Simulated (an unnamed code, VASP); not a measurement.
# Cross-check of Ge (Germanium) between VASP and the unnamed code, part 2 of 4

Aim: how closely do two programs agree when they are given the same cell, functional and k mesh? The structure shown is the end of the unnamed-code relaxation below.

VASP 6.6.1 and the unnamed code.

So far: Starting point; the unnamed code: relaxation, r2SCAN.

## Step 3: VASP: single point, r2SCAN, pair 1

Level of this step: r2SCAN; plane waves and PAW (Ge_d) (VASP).

The same cell, functional, mesh and smearing now go to VASP, with its own data sets.

Lines of VASP's logs that name or quote its potential files are left out.

INCAR

```
SYSTEM = Ge
PREC = Accurate
ENCUT = 550
EDIFF = 1E-06
NELM = 120
ISMEAR = 0
SIGMA = 0.02
LREAL = .FALSE.
ALGO = Normal
METAGGA = R2SCAN
LASPH = .TRUE.
NBANDS = 20
LORBIT = 11
LWAVE = .FALSE.
LCHARG = .FALSE.
ISIF = 2
ISYM = 2
GGA_COMPAT = .FALSE.
EFERMI = MIDGAP
LMIXTAU = .TRUE.
KPAR = 2
```

POSCAR

```
Ge
1.0
    0.0000000000      2.8231496861      2.8936591593
    2.8231496861      0.0000000000      2.8936591593
    2.8231496861      2.8231496861      0.0000000000
Ge
2
Direct
    0.4999780366      0.4999780366      0.4999909054
    0.7500219634      0.7500219634      0.7500090946
```

KPOINTS

```
Points of the shifted mesh
1728
Reciprocal
 0.0416666667  0.0416666667  0.0416666667 1
 0.0416666667  0.0416666667  0.1250000000 1
 0.0416666667  0.0416666667  0.2083333333 1
 0.0416666667  0.0416666667  0.2916666667 1
 0.0416666667  0.0416666667  0.3750000000 1
 0.0416666667  0.0416666667  0.4583333333 1
 0.0416666667  0.0416666667  0.5416666667 1
 0.0416666667  0.0416666667  0.6250000000 1
 0.0416666667  0.0416666667  0.7083333333 1
 0.0416666667  0.0416666667  0.7916666667 1
 0.0416666667  0.0416666667  0.8750000000 1
 0.0416666667  0.0416666667  0.9583333333 1
 0.0416666667  0.1250000000  0.0416666667 1
 0.0416666667  0.1250000000  0.1250000000 1
 0.0416666667  0.1250000000  0.2083333333 1
 0.0416666667  0.1250000000  0.2916666667 1
 0.0416666667  0.1250000000  0.3750000000 1
 0.0416666667  0.1250000000  0.4583333333 1
 0.0416666667  0.1250000000  0.5416666667 1
 0.0416666667  0.1250000000  0.6250000000 1
 0.0416666667  0.1250000000  0.7083333333 1
 0.0416666667  0.1250000000  0.7916666667 1
 0.0416666667  0.1250000000  0.8750000000 1
 0.0416666667  0.1250000000  0.9583333333 1
 0.0416666667  0.2083333333  0.0416666667 1
 0.0416666667  0.2083333333  0.1250000000 1
 0.0416666667  0.2083333333  0.2083333333 1
 0.0416666667  0.2083333333  0.2916666667 1
 0.0416666667  0.2083333333  0.3750000000 1
 0.0416666667  0.2083333333  0.4583333333 1
 0.0416666667  0.2083333333  0.5416666667 1
 0.0416666667  0.2083333333  0.6250000000 1
 0.0416666667  0.2083333333  0.7083333333 1
 0.0416666667  0.2083333333  0.7916666667 1
 0.0416666667  0.2083333333  0.8750000000 1
 0.0416666667  0.2083333333  0.9583333333 1
 0.0416666667  0.2916666667  0.0416666667 1
 0.0416666667  0.2916666667  0.1250000000 1
 0.0416666667  0.2916666667  0.2083333333 1
 0.0416666667  0.2916666667  0.2916666667 1
 0.0416666667  0.2916666667  0.3750000000 1
 0.0416666667  0.2916666667  0.4583333333 1
 0.0416666667  0.2916666667  0.5416666667 1
 0.0416666667  0.2916666667  0.6250000000 1
 0.0416666667  0.2916666667  0.7083333333 1
 0.0416666667  0.2916666667  0.7916666667 1
 0.0416666667  0.2916666667  0.8750000000 1
 0.0416666667  0.2916666667  0.9583333333 1
 0.0416666667  0.3750000000  0.0416666667 1
 0.0416666667  0.3750000000  0.1250000000 1
 0.0416666667  0.3750000000  0.2083333333 1
 0.0416666667  0.3750000000  0.2916666667 1
 0.0416666667  0.3750000000  0.3750000000 1
 0.0416666667  0.3750000000  0.4583333333 1
 0.0416666667  0.3750000000  0.5416666667 1
 0.0416666667  0.3750000000  0.6250000000 1
 0.0416666667  0.3750000000  0.7083333333 1
 0.0416666667  0.3750000000  0.7916666667 1
 0.0416666667  0.3750000000  0.8750000000 1
 0.0416666667  0.3750000000  0.9583333333 1
 0.0416666667  0.4583333333  0.0416666667 1
 0.0416666667  0.4583333333  0.1250000000 1
 0.0416666667  0.4583333333  0.2083333333 1
 0.0416666667  0.4583333333  0.2916666667 1
 0.0416666667  0.4583333333  0.3750000000 1
 0.0416666667  0.4583333333  0.4583333333 1
 0.0416666667  0.4583333333  0.5416666667 1
 0.0416666667  0.4583333333  0.6250000000 1
 0.0416666667  0.4583333333  0.7083333333 1
 0.0416666667  0.4583333333  0.7916666667 1
 0.0416666667  0.4583333333  0.8750000000 1
 0.0416666667  0.4583333333  0.9583333333 1
 0.0416666667  0.5416666667  0.0416666667 1
 0.0416666667  0.5416666667  0.1250000000 1
 0.0416666667  0.5416666667  0.2083333333 1
 0.0416666667  0.5416666667  0.2916666667 1
 0.0416666667  0.5416666667  0.3750000000 1
 0.0416666667  0.5416666667  0.4583333333 1
 0.0416666667  0.5416666667  0.5416666667 1
 0.0416666667  0.5416666667  0.6250000000 1
 0.0416666667  0.5416666667  0.7083333333 1
 0.0416666667  0.5416666667  0.7916666667 1
 0.0416666667  0.5416666667  0.8750000000 1
 0.0416666667  0.5416666667  0.9583333333 1
 0.0416666667  0.6250000000  0.0416666667 1
 0.0416666667  0.6250000000  0.1250000000 1
 0.0416666667  0.6250000000  0.2083333333 1
 0.0416666667  0.6250000000  0.2916666667 1
 0.0416666667  0.6250000000  0.3750000000 1
 0.0416666667  0.6250000000  0.4583333333 1
 0.0416666667  0.6250000000  0.5416666667 1
 0.0416666667  0.6250000000  0.6250000000 1
 0.0416666667  0.6250000000  0.7083333333 1
 0.0416666667  0.6250000000  0.7916666667 1
 0.0416666667  0.6250000000  0.8750000000 1
 0.0416666667  0.6250000000  0.9583333333 1
 0.0416666667  0.7083333333  0.0416666667 1
 0.0416666667  0.7083333333  0.1250000000 1
 0.0416666667  0.7083333333  0.2083333333 1
 0.0416666667  0.7083333333  0.2916666667 1
 0.0416666667  0.7083333333  0.3750000000 1
 0.0416666667  0.7083333333  0.4583333333 1
 0.0416666667  0.7083333333  0.5416666667 1
 0.0416666667  0.7083333333  0.6250000000 1
 0.0416666667  0.7083333333  0.7083333333 1
 0.0416666667  0.7083333333  0.7916666667 1
 0.0416666667  0.7083333333  0.8750000000 1
 0.0416666667  0.7083333333  0.9583333333 1
 0.0416666667  0.7916666667  0.0416666667 1
 0.0416666667  0.7916666667  0.1250000000 1
 0.0416666667  0.7916666667  0.2083333333 1
 0.0416666667  0.7916666667  0.2916666667 1
[... 1390 lines left out ...]
 0.8750000000  0.4583333333  0.1250000000 1
 0.8750000000  0.4583333333  0.2083333333 1
 0.8750000000  0.4583333333  0.2916666667 1
 0.8750000000  0.4583333333  0.3750000000 1
 0.8750000000  0.4583333333  0.4583333333 1
 0.8750000000  0.4583333333  0.5416666667 1
 0.8750000000  0.4583333333  0.6250000000 1
 0.8750000000  0.4583333333  0.7083333333 1
 0.8750000000  0.4583333333  0.7916666667 1
 0.8750000000  0.4583333333  0.8750000000 1
 0.8750000000  0.4583333333  0.9583333333 1
 0.8750000000  0.5416666667  0.0416666667 1
 0.8750000000  0.5416666667  0.1250000000 1
 0.8750000000  0.5416666667  0.2083333333 1
 0.8750000000  0.5416666667  0.2916666667 1
 0.8750000000  0.5416666667  0.3750000000 1
 0.8750000000  0.5416666667  0.4583333333 1
 0.8750000000  0.5416666667  0.5416666667 1
 0.8750000000  0.5416666667  0.6250000000 1
 0.8750000000  0.5416666667  0.7083333333 1
 0.8750000000  0.5416666667  0.7916666667 1
 0.8750000000  0.5416666667  0.8750000000 1
 0.8750000000  0.5416666667  0.9583333333 1
 0.8750000000  0.6250000000  0.0416666667 1
 0.8750000000  0.6250000000  0.1250000000 1
 0.8750000000  0.6250000000  0.2083333333 1
 0.8750000000  0.6250000000  0.2916666667 1
 0.8750000000  0.6250000000  0.3750000000 1
 0.8750000000  0.6250000000  0.4583333333 1
 0.8750000000  0.6250000000  0.5416666667 1
 0.8750000000  0.6250000000  0.6250000000 1
 0.8750000000  0.6250000000  0.7083333333 1
 0.8750000000  0.6250000000  0.7916666667 1
 0.8750000000  0.6250000000  0.8750000000 1
 0.8750000000  0.6250000000  0.9583333333 1
 0.8750000000  0.7083333333  0.0416666667 1
 0.8750000000  0.7083333333  0.1250000000 1
 0.8750000000  0.7083333333  0.2083333333 1
 0.8750000000  0.7083333333  0.2916666667 1
 0.8750000000  0.7083333333  0.3750000000 1
 0.8750000000  0.7083333333  0.4583333333 1
 0.8750000000  0.7083333333  0.5416666667 1
 0.8750000000  0.7083333333  0.6250000000 1
 0.8750000000  0.7083333333  0.7083333333 1
 0.8750000000  0.7083333333  0.7916666667 1
 0.8750000000  0.7083333333  0.8750000000 1
 0.8750000000  0.7083333333  0.9583333333 1
 0.8750000000  0.7916666667  0.0416666667 1
 0.8750000000  0.7916666667  0.1250000000 1
 0.8750000000  0.7916666667  0.2083333333 1
 0.8750000000  0.7916666667  0.2916666667 1
 0.8750000000  0.7916666667  0.3750000000 1
 0.8750000000  0.7916666667  0.4583333333 1
 0.8750000000  0.7916666667  0.5416666667 1
 0.8750000000  0.7916666667  0.6250000000 1
 0.8750000000  0.7916666667  0.7083333333 1
 0.8750000000  0.7916666667  0.7916666667 1
 0.8750000000  0.7916666667  0.8750000000 1
 0.8750000000  0.7916666667  0.9583333333 1
 0.8750000000  0.8750000000  0.0416666667 1
 0.8750000000  0.8750000000  0.1250000000 1
 0.8750000000  0.8750000000  0.2083333333 1
 0.8750000000  0.8750000000  0.2916666667 1
 0.8750000000  0.8750000000  0.3750000000 1
 0.8750000000  0.8750000000  0.4583333333 1
 0.8750000000  0.8750000000  0.5416666667 1
 0.8750000000  0.8750000000  0.6250000000 1
 0.8750000000  0.8750000000  0.7083333333 1
 0.8750000000  0.8750000000  0.7916666667 1
 0.8750000000  0.8750000000  0.8750000000 1
 0.8750000000  0.8750000000  0.9583333333 1
 0.8750000000  0.9583333333  0.0416666667 1
 0.8750000000  0.9583333333  0.1250000000 1
 0.8750000000  0.9583333333  0.2083333333 1
 0.8750000000  0.9583333333  0.2916666667 1
 0.8750000000  0.9583333333  0.3750000000 1
 0.8750000000  0.9583333333  0.4583333333 1
 0.8750000000  0.9583333333  0.5416666667 1
 0.8750000000  0.9583333333  0.6250000000 1
 0.8750000000  0.9583333333  0.7083333333 1
 0.8750000000  0.9583333333  0.7916666667 1
 0.8750000000  0.9583333333  0.8750000000 1
 0.8750000000  0.9583333333  0.9583333333 1
 0.9583333333  0.0416666667  0.0416666667 1
 0.9583333333  0.0416666667  0.1250000000 1
 0.9583333333  0.0416666667  0.2083333333 1
 0.9583333333  0.0416666667  0.2916666667 1
 0.9583333333  0.0416666667  0.3750000000 1
 0.9583333333  0.0416666667  0.4583333333 1
 0.9583333333  0.0416666667  0.5416666667 1
 0.9583333333  0.0416666667  0.6250000000 1
 0.9583333333  0.0416666667  0.7083333333 1
 0.9583333333  0.0416666667  0.7916666667 1
 0.9583333333  0.0416666667  0.8750000000 1
 0.9583333333  0.0416666667  0.9583333333 1
 0.9583333333  0.1250000000  0.0416666667 1
 0.9583333333  0.1250000000  0.1250000000 1
 0.9583333333  0.1250000000  0.2083333333 1
 0.9583333333  0.1250000000  0.2916666667 1
 0.9583333333  0.1250000000  0.3750000000 1
 0.9583333333  0.1250000000  0.4583333333 1
 0.9583333333  0.1250000000  0.5416666667 1
 0.9583333333  0.1250000000  0.6250000000 1
 0.9583333333  0.1250000000  0.7083333333 1
 0.9583333333  0.1250000000  0.7916666667 1
 0.9583333333  0.1250000000  0.8750000000 1
 0.9583333333  0.1250000000  0.9583333333 1
 0.9583333333  0.2083333333  0.0416666667 1
 0.9583333333  0.2083333333  0.1250000000 1
 0.9583333333  0.2083333333  0.2083333333 1
 0.9583333333  0.2083333333  0.2916666667 1
 0.9583333333  0.2083333333  0.3750000000 1
 0.9583333333  0.2083333333  0.4583333333 1
 0.9583333333  0.2083333333  0.5416666667 1
 0.9583333333  0.2083333333  0.6250000000 1
 0.9583333333  0.2083333333  0.7083333333 1
 0.9583333333  0.2083333333  0.7916666667 1
 0.9583333333  0.2083333333  0.8750000000 1
 0.9583333333  0.2083333333  0.9583333333 1
 0.9583333333  0.2916666667  0.0416666667 1
 0.9583333333  0.2916666667  0.1250000000 1
 0.9583333333  0.2916666667  0.2083333333 1
 0.9583333333  0.2916666667  0.2916666667 1
 0.9583333333  0.2916666667  0.3750000000 1
 0.9583333333  0.2916666667  0.4583333333 1
 0.9583333333  0.2916666667  0.5416666667 1
 0.9583333333  0.2916666667  0.6250000000 1
 0.9583333333  0.2916666667  0.7083333333 1
 0.9583333333  0.2916666667  0.7916666667 1
 0.9583333333  0.2916666667  0.8750000000 1
 0.9583333333  0.2916666667  0.9583333333 1
 0.9583333333  0.3750000000  0.0416666667 1
 0.9583333333  0.3750000000  0.1250000000 1
 0.9583333333  0.3750000000  0.2083333333 1
 0.9583333333  0.3750000000  0.2916666667 1
 0.9583333333  0.3750000000  0.3750000000 1
 0.9583333333  0.3750000000  0.4583333333 1
 0.9583333333  0.3750000000  0.5416666667 1
 0.9583333333  0.3750000000  0.6250000000 1
 0.9583333333  0.3750000000  0.7083333333 1
 0.9583333333  0.3750000000  0.7916666667 1
 0.9583333333  0.3750000000  0.8750000000 1
 0.9583333333  0.3750000000  0.9583333333 1
 0.9583333333  0.4583333333  0.0416666667 1
 0.9583333333  0.4583333333  0.1250000000 1
 0.9583333333  0.4583333333  0.2083333333 1
 0.9583333333  0.4583333333  0.2916666667 1
 0.9583333333  0.4583333333  0.3750000000 1
 0.9583333333  0.4583333333  0.4583333333 1
 0.9583333333  0.4583333333  0.5416666667 1
 0.9583333333  0.4583333333  0.6250000000 1
 0.9583333333  0.4583333333  0.7083333333 1
 0.9583333333  0.4583333333  0.7916666667 1
 0.9583333333  0.4583333333  0.8750000000 1
 0.9583333333  0.4583333333  0.9583333333 1
 0.9583333333  0.5416666667  0.0416666667 1
 0.9583333333  0.5416666667  0.1250000000 1
 0.9583333333  0.5416666667  0.2083333333 1
 0.9583333333  0.5416666667  0.2916666667 1
 0.9583333333  0.5416666667  0.3750000000 1
 0.9583333333  0.5416666667  0.4583333333 1
 0.9583333333  0.5416666667  0.5416666667 1
 0.9583333333  0.5416666667  0.6250000000 1
 0.9583333333  0.5416666667  0.7083333333 1
 0.9583333333  0.5416666667  0.7916666667 1
 0.9583333333  0.5416666667  0.8750000000 1
 0.9583333333  0.5416666667  0.9583333333 1
 0.9583333333  0.6250000000  0.0416666667 1
 0.9583333333  0.6250000000  0.1250000000 1
 0.9583333333  0.6250000000  0.2083333333 1
 0.9583333333  0.6250000000  0.2916666667 1
 0.9583333333  0.6250000000  0.3750000000 1
 0.9583333333  0.6250000000  0.4583333333 1
 0.9583333333  0.6250000000  0.5416666667 1
 0.9583333333  0.6250000000  0.6250000000 1
 0.9583333333  0.6250000000  0.7083333333 1
 0.9583333333  0.6250000000  0.7916666667 1
 0.9583333333  0.6250000000  0.8750000000 1
 0.9583333333  0.6250000000  0.9583333333 1
 0.9583333333  0.7083333333  0.0416666667 1
 0.9583333333  0.7083333333  0.1250000000 1
 0.9583333333  0.7083333333  0.2083333333 1
 0.9583333333  0.7083333333  0.2916666667 1
 0.9583333333  0.7083333333  0.3750000000 1
 0.9583333333  0.7083333333  0.4583333333 1
 0.9583333333  0.7083333333  0.5416666667 1
 0.9583333333  0.7083333333  0.6250000000 1
 0.9583333333  0.7083333333  0.7083333333 1
 0.9583333333  0.7083333333  0.7916666667 1
 0.9583333333  0.7083333333  0.8750000000 1
 0.9583333333  0.7083333333  0.9583333333 1
 0.9583333333  0.7916666667  0.0416666667 1
 0.9583333333  0.7916666667  0.1250000000 1
 0.9583333333  0.7916666667  0.2083333333 1
 0.9583333333  0.7916666667  0.2916666667 1
 0.9583333333  0.7916666667  0.3750000000 1
 0.9583333333  0.7916666667  0.4583333333 1
 0.9583333333  0.7916666667  0.5416666667 1
 0.9583333333  0.7916666667  0.6250000000 1
 0.9583333333  0.7916666667  0.7083333333 1
 0.9583333333  0.7916666667  0.7916666667 1
 0.9583333333  0.7916666667  0.8750000000 1
 0.9583333333  0.7916666667  0.9583333333 1
 0.9583333333  0.8750000000  0.0416666667 1
 0.9583333333  0.8750000000  0.1250000000 1
 0.9583333333  0.8750000000  0.2083333333 1
 0.9583333333  0.8750000000  0.2916666667 1
 0.9583333333  0.8750000000  0.3750000000 1
 0.9583333333  0.8750000000  0.4583333333 1
 0.9583333333  0.8750000000  0.5416666667 1
 0.9583333333  0.8750000000  0.6250000000 1
 0.9583333333  0.8750000000  0.7083333333 1
 0.9583333333  0.8750000000  0.7916666667 1
 0.9583333333  0.8750000000  0.8750000000 1
 0.9583333333  0.8750000000  0.9583333333 1
 0.9583333333  0.9583333333  0.0416666667 1
 0.9583333333  0.9583333333  0.1250000000 1
 0.9583333333  0.9583333333  0.2083333333 1
 0.9583333333  0.9583333333  0.2916666667 1
 0.9583333333  0.9583333333  0.3750000000 1
 0.9583333333  0.9583333333  0.4583333333 1
 0.9583333333  0.9583333333  0.5416666667 1
 0.9583333333  0.9583333333  0.6250000000 1
 0.9583333333  0.9583333333  0.7083333333 1
 0.9583333333  0.9583333333  0.7916666667 1
 0.9583333333  0.9583333333  0.8750000000 1
 0.9583333333  0.9583333333  0.9583333333 1
```

The projector-augmented-wave data sets are Ge_d (PBE family, release 64).

Run with:

```console
$ mpirun -np 2 vasp_std
```

The program printed:

```text
[banner, memory and clock lines left out]
running    2 mpi-ranks, on    1 nodes
 distrk:  each k-point on    1 cores,    2 groups
 distr:  one band on    1 cores,    1 groups

 POSCAR found type information on POSCAR Ge
 POSCAR found :  1 types and       2 ions
|                                                                             |
|               ----> ADVICE to this user running VASP <----                  |
|                                                                             |
|     You enforced a specific xc type in the INCAR file but a different       |
|     [... a line on the potential file left out ...]
|     I HOPE YOU KNOW WHAT YOU ARE DOING!                                     |
|                                                                             |

 LDA part: xc-table for (None), standard interpolation
 POSCAR, INCAR and KPOINTS ok, starting setup
 FFT: planning ... GRIDC
 FFT: planning ... GRID_SOFT
 FFT: planning ... GRID
 WAVECAR not read
 entering main loop
       N       E                     dE             d eps       ncg     rms          rms(c)
DAV:   1     0.173269524188E+03    0.17327E+03   -0.15805E+04 74016   0.405E+03
DAV:   2    -0.285223704352E+01   -0.17612E+03   -0.17138E+03 69248   0.629E+02
DAV:   3    -0.295296046793E+02   -0.26677E+02   -0.26467E+02 77828   0.153E+02
DAV:   4    -0.304217820990E+02   -0.89218E+00   -0.89147E+00 78084   0.327E+01
DAV:   5    -0.304372012170E+02   -0.15419E-01   -0.15419E-01 77280   0.470E+00    0.328E+00
DAV:   6    -0.277452366529E+02    0.26920E+01   -0.37137E-01 76288   0.109E+01    0.191E+00
DAV:   7    -0.279656963357E+02   -0.22046E+00   -0.31966E-01 91516   0.849E+00    0.331E-01
DAV:   8    -0.277479106158E+02    0.21779E+00   -0.12395E-01 74356   0.494E+00    0.120E-01
DAV:   9    -0.277367390920E+02    0.11172E-01   -0.46802E-03 76620   0.743E-01    0.107E-01
DAV:  10    -0.277381880342E+02   -0.14489E-02   -0.33352E-03 87188   0.999E-01    0.314E-02
DAV:  11    -0.277395675132E+02   -0.13795E-02   -0.21459E-03 70052   0.431E-01    0.191E-02
DAV:  12    -0.277404705144E+02   -0.90300E-03   -0.19526E-04 72248   0.160E-01    0.143E-02
DAV:  13    -0.277405319877E+02   -0.61473E-04   -0.34692E-05 76984   0.584E-02    0.114E-02
DAV:  14    -0.277405353178E+02   -0.33302E-05   -0.10389E-05 73176   0.395E-02    0.526E-03
DAV:  15    -0.277406366745E+02   -0.10136E-03   -0.32592E-05 69760   0.671E-02    0.237E-03
DAV:  16    -0.277406388732E+02   -0.21988E-05   -0.12862E-06 59396   0.128E-02    0.143E-03
DAV:  17    -0.277406389656E+02   -0.92350E-07   -0.10935E-07 42684   0.476E-03
   1 F= -.27740639E+02 E0= -.27740639E+02  d E =-.687208E-40
```

(Continued in part 3 of 4.)

[Lines on the potential files, build, host, timing and source positions are cut from VASP's logs without a mark.]

[Logs are printed without paths, hosts, clocks, repeated set-up lines and the standing remarks that a program may print on its own settings, such as how far it seeks lower states.]

[Hosts, paths, dates, database ids (printed as entryN), source tags and the programs' standing remarks are cut or masked in the printed files.]

[VASP runs that did not converge can be left out without a line of their own.]
